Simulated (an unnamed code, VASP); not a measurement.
# H in two plane-wave programs, part 2 of 2

One calculation is typed for both programs; each brings its own data sets. How far apart do they land? The cell is taken from a series of runs on this material, whose earlier steps may have relaxed, scaled, displaced or heated it; both programs get it as it stands.

VASP 6.6.1 and the unnamed code.

So far: The starting structure; VASP: zone-centre phonons, LDA.

## (3) the unnamed code: zone-centre phonons, LDA

Level of this step: the unnamed code beside VASP: Kohn-Sham DFT, plane waves, LDA (unnamed code).

Unnamed-code runs on norm-conserving files, of PseudoDojo where its log says so.

The same cell, functional (in two slightly different forms) and mesh now go to the unnamed code, which takes its cutoff from its data sets.

The input, input.yaml:

```yaml
crystal:
  lattice:
    - [-1.4083369613, 1.4083369613, 1.9366474141]
    - [1.4083369613, -1.4083369613, 1.9366474141]
    - [1.4083369613, 1.4083369613, -1.9366474141]
  atoms:
    - { symbol: H, position: [0.9001007633, 0.9001007633, 0.0] }
    - { symbol: H, position: [0.0998992367, 0.0998992367, 0.0] }
kpoints:
  mp_grid: { grid: [12, 12, 12] }
hamiltonian:
  xc: lda
  pseudopotentials: { kind: nc, accuracy: standard }
scf:
  occupations: { method: fixed }
output:
  eigenvalues: true
phonons:
  method: dfpt
  dielectric: true
  rigid_motions: translations
  raman: true
```

Started as:

```sh
dft run input.yaml --threads 2 --pin off --max-ram 4096MiB --backend cpu --events-out ev --progress --plain --runs-dir out
```

The program printed:

```text
Engine: dft, aarch64-unknown-linux-gnu
Pseudopotentials: kind: nc
Pseudopotential: H, nc, valence charge 1, recommended cutoff 1006.821291 eV (normal), H.nc.paw (PseudoDojo's, or run here from an input of PseudoDojo's; its table is named by hamiltonian.pseudopotentials.accuracy)
Functional definition: SPW92
  exchange = slater_x
  correlation = pw_c
Crystal: 2 atoms, lattice volume = 15.365 Å³
Basis set: ecut = 1006.821291 eV, 1115 PW (Γ), exchange–correlation on 60×60×60 points (8 copies of the dense FFT grid, shifted against one another)
Bands: 5, of which v1, the nominal top of the filled ones, is band 1 counted from 1 (0 counted from 0)
Symmetry: 16 space group operations
k-points: 476 of 1728 (irreducible under 2 space group operations, time reversal used)
Non-local potential: H, projectors of the file, l = 0: 2, l = 1: 1
Initial density: superposition of atomic densities (chi_scale 0.1, normalization cell)
Initial wavefunctions: pseudopotential atomic-orbital guess
Functional: x = slater, c = lda
SCF iter   1: F=—  HF=-31.554145 eV  |F-HF|=—  |Δ(HF+E_count)|=         —  Δρ=1.05e-1  dr2=1.23e0  ethr=3.10e-3  ⟨swp⟩=3.9  Hψ=19041  notcnv=0  defer=737
preconditioner: auto → none  [insulator: Δε(μ)=8.623 eV  Ē_g=19.657 eV  n_scr=0 (ndim 8)  ℏωp=13.4 eV  f_vac=0.000  ε∞_Penn≈1.5]
SCF iter   2: F=—  HF=-31.136189 eV  |F-HF|=—  |Δ(HF+E_count)|=   4.18e-1  Δρ=3.90e-2  dr2=1.73e-1  ethr=3.10e-3  ⟨swp⟩=3.2  Hψ=7713  notcnv=0  defer=940
SCF iter   3: F=—  HF=-31.066967 eV  |F-HF|=—  |Δ(HF+E_count)|=   6.92e-2  Δρ=1.19e-3  dr2=8.67e-5  ethr=3.10e-3  ⟨swp⟩=3.0  Hψ=4114  notcnv=0  defer=942
SCF iter   4: F=—  HF=-31.066960 eV  |F-HF|=—  |Δ(HF+E_count)|=   6.85e-6  Δρ=1.47e-4  dr2=2.85e-6  ethr=4.34e-6  ⟨swp⟩=2.7  Hψ=3644  notcnv=0  defer=949
SCF iter   5: F=—  HF=-31.066960 eV  |F-HF|=—  |Δ(HF+E_count)|=   5.83e-7  Δρ=1.04e-5  dr2=1.02e-8  ethr=1.42e-7  ⟨swp⟩=1.7  Hψ=2713  notcnv=0  defer=376
SCF iter   6: F=—  HF=-31.066960 eV  |F-HF|=—  |Δ(HF+E_count)|=   8.58e-8  Δρ=1.07e-6  dr2=7.01e-11  ethr=5.00e-12  ⟨swp⟩=7.6  Hψ=13628  notcnv=0
SCF iter   7: F=-31.066960 eV  HF=-31.066960 eV  |F-HF|=6.71e-13  |Δ(HF+E_count)|=  1.49e-11  Δρ=1.37e-7  dr2=2.05e-12  ethr=3.51e-12  ⟨swp⟩=3.5  Hψ=7189  notcnv=0
SCF 1 converged in 7 iterations: F = -31.066960 eV  dr2 = 2.05e-12
NSCF: frozen V_eff on 2 k-points
DFPT response loops at Γ: preconditioner auto → none (the input reference at scf.mixing.eps_inf says where Resta's filter doesn't serve); β = 0.50; Broyden in place of MSR1
── the response to a field inside a basis, on 12×12×12 k-points: an SCF that follows is theirs, and a resumed run solves both again ──
Bands: 2, of which v1, the nominal top of the filled ones, is band 1 counted from 1 (0 counted from 0)
k-points: 159 of 1728
Initial density: handed on by an earlier stage of this run
Initial wavefunctions: pseudopotential atomic-orbital guess (no wavefunctions were taken with the density)
Eigensolver: Dense (159 Hₖ)
SCF iter   1: F=—  HF=-31.066996 eV  |F-HF|=—  |Δ(HF+E_count)|=         —  Δρ=7.01e-5  dr2=7.88e-8  ethr=1.00e-1
preconditioner: auto → none  [insulator: Δε(μ)=7.311 eV  Ē_g=11.602 eV  n_scr=0 (ndim 8)  ℏωp=13.4 eV  f_vac=0.000  ε∞_Penn≈2.3]
SCF iter   2: F=—  HF=-31.066996 eV  |F-HF|=—  |Δ(HF+E_count)|=   1.05e-7  Δρ=3.52e-5  dr2=1.94e-8  ethr=3.94e-9
SCF iter   3: F=-31.066996 eV  HF=-31.066996 eV  |F-HF|=7.49e-12  |Δ(HF+E_count)|=   3.67e-8  Δρ=5.08e-7  dr2=5.33e-12  ethr=9.70e-10
SCF 1 converged in 3 iterations: F = -31.066996 eV  dr2 = 5.33e-12
DFPT response loops at Γ: mixed as the last ones told, above
DFPT response loops at Γ: mixed as the last ones told, above
DFPT response loops at Γ: mixed as the last ones told, above
SCF converged after 7 iterations
Free energy (F): -31.066960 eV
Harris-Foulkes:  -31.066960 eV  (|F-HF|=6.71e-13)
Internal energy: -31.066960 eV  (E = F + TS)
E sigma→0 (E₀):  -31.066960 eV
Fermi energy:    -6.130751 eV
--- Per-component energies (eV) ---
  E_band       = -15.695940
  E_kinetic    = 28.891681
  E_local      = -30.534590  (includes V_loc(G=0)·N_el)
  E_nonlocal   = -4.966248
  E_hartree    = 7.109318
  E_xc         = -17.845761
  E_vxc        = -23.305414  (∫ρ·V_xc dr)
  E_ewald      = -13.721360
  E_smearing   = -0.000000  (= −TS)
  E_closure    = -0.000000  (closes the sum)
  Σ components = -31.066960   (vs F -31.066960, Δ=0.00e0)
--- Band table (eV; the first three rows and the last of 476) ---
  k-point 0: bands = ["-10.9417", "10.4377", "12.8951", "21.2557", "21.2557"]
  k-point 1: bands = ["-10.7476", "9.8578", "12.3215", "19.6950", "20.7602"]
  k-point 2: bands = ["-10.1817", "8.5395", "11.0873", "17.5870", "18.4681"]
  k-point 475: bands = ["-6.1308", "1.5121", "9.4839", "12.2585", "12.2585"]
--- Phonons (Γ-DFPT): 2 representative perturbations + reference, on 476 of 1728 k-points (Σ response iterations 7) ---
  k mesh reduced under 2 symmetry operations, with k and −k counted as one. Each operation leaves every solved perturbation unchanged. A smaller set is not considered because the run solves the response to a homogeneous field
  ASR residual: 1.601e-5 → 0.000e0 eV/Å²; symmetrization residual: 3.868e-8 eV/Å²
  ASR residual per site (eV/Å²): 1.60e-5 1.60e-5
  Γ frequencies (cm⁻¹): 0.00 0.00 0.00 354.76 354.76 4023.45
  ε∞ (high-frequency dielectric tensor):
        1.876034     0.000000     0.000000
        0.000000     1.876034     0.000000
       -0.000000     0.000000     2.290157
  ε⁰ (static dielectric tensor: ions relaxed, cell fixed):
        1.876034     0.000000     0.000000
        0.000000     1.876034     0.000000
       -0.000000     0.000000     2.290157
  ε⁰ − ε∞ (ionic part):
        0.000000     0.000000     0.000000
        0.000000     0.000000     0.000000
        0.000000     0.000000     0.000000
  softest optical mode at Γ: 354.76 cm⁻¹; the repairs (sum rule, projections) moved no ω² at Γ by more than (2.09 cm⁻¹)²
  Born effective charges Z* (e; rows j = field, columns β = displacement):
    site 0:
         0.00000    0.00000    0.00000
         0.00000    0.00000    0.00000
         0.00000    0.00000    0.00000
    site 1:
         0.00000    0.00000    0.00000
         0.00000    0.00000   -0.00000
         0.00000    0.00000    0.00000
  Z* charge neutrality: 1.882e-6 e pre-enforcement
  k-mesh period / interband length: 33.3 Å / 0.93 Å = 35.74 at k = (0.0000, -0.5000, 0.0000), direct gap 8.702 eV — 14 or more, which is no proof of convergence
  Raman tensors (in the event stream and the table raman_tensors.tsv): an entry may err by 7.4e-4 Å², one of the second-order susceptibility by 4.0e-21 pm/V (basis, points and sum rule); their sum over the sites missed zero by 8.882e-16 Å² ahead of its enforcement
  optical modes at Γ without the LO–TO term, one row a degenerate level:
      ω (cm⁻¹)  modes    IR ((D/Å)²/amu)  static Raman (Å⁴/amu)  depolarisation
        354.76      2             0.0000                76.2208           0.750
       4023.45      1             0.0000               763.2819           0.042
  optical modes at Γ + LO–TO along q̂ = [1.0000, 0.0000, 0.0000]:
      ω (cm⁻¹)  modes    IR ((D/Å)²/amu)  static Raman (Å⁴/amu)  depolarisation
        354.76      2             0.0000                76.2208           0.750
       4023.45      1             0.0000               763.2819           0.042
  optical modes at Γ + LO–TO along q̂ = [0.0000, 1.0000, 0.0000]:
      ω (cm⁻¹)  modes    IR ((D/Å)²/amu)  static Raman (Å⁴/amu)  depolarisation
        354.76      2             0.0000                76.2208           0.750
       4023.45      1             0.0000               763.2819           0.042
  optical modes at Γ + LO–TO along q̂ = [0.0000, 0.0000, 1.0000]:
      ω (cm⁻¹)  modes    IR ((D/Å)²/amu)  static Raman (Å⁴/amu)  depolarisation
        354.76      2             0.0000                76.2208           0.750
       4023.45      1             0.0000               763.2819           0.042
```

It took 62 s on 2 threads of Arm Neoverse N1, shared host; peak memory 0.5 GiB.

## (4) Differences

Known differences besides the potentials themselves: the two LDA forms differ slightly; fixed occupations in the unnamed code, narrow Gaussian smearing in VASP; VASP's response is taken on the typed mesh, the unnamed code refines its own for the field response alone; the cutoff is 1006.82 eV in the unnamed code and 500 eV in VASP; VASP's log shows a relativistic correction to its local exchange, the unnamed code's none. Total energies have different zeros and are not compared.

The two programs side by side:

| quantity | unnamed code | VASP | difference |
| --- | --- | --- | --- |
| ε∞ xx | 1.88 | 1.88 | -0.13 % |
| ε∞ yy | 1.88 | 1.88 | -0.13 % |
| ε∞ zz | 2.29 | 2.29 | -0.08 % |
| Born charge of H1 (mean of the diagonal) (e) | 0.00 | 0.00 | 0.00 |
| optical mode 1 to 2 (cm⁻¹) | 354.8 | 305.9 | +15.96 % |
| optical mode 3 (cm⁻¹) | 4023.4 | 4047.0 | -0.58 % |

Modes are paired by rising frequency, not by their patterns, so a pair may set unlike modes beside each other; they are those without the splitting of longitudinal modes.

## (5) What came out

```json
{
 "r.m.s. difference of the optical zone-centre modes, each program's sorted by frequency (zone-centre phonons, LDA)": "42 cm⁻¹",
 "difference in optical mode 1 to 2 (zone-centre phonons, LDA)": "+16.0 %"
}
```

What this shows: The r.m.s. difference of the optical zone-centre modes, each program's sorted by frequency is 42 cm⁻¹ (zone-centre phonons, LDA). Among the rows given in per cent, the largest difference of the zone-centre phonons, LDA pair is in optical mode 1 to 2, +16.0 %. What causes the difference of the zone-centre phonons, LDA pair stays open here. Such differences can come from data sets, numerical settings and the points named under the comparisons, not from the functional's error against experiment.

[Lines on the potential files, build, host, timing and source positions are cut from VASP's logs without a mark.]

[Logs are printed without paths, hosts, clocks, repeated set-up lines and the standing remarks that a program may print on its own settings, such as how far it seeks lower states.]

[Hosts, paths, dates, database ids (printed as entryN), source tags and the programs' standing remarks are cut or masked in the printed files.]

[VASP runs that did not converge can be left out without a line of their own.]
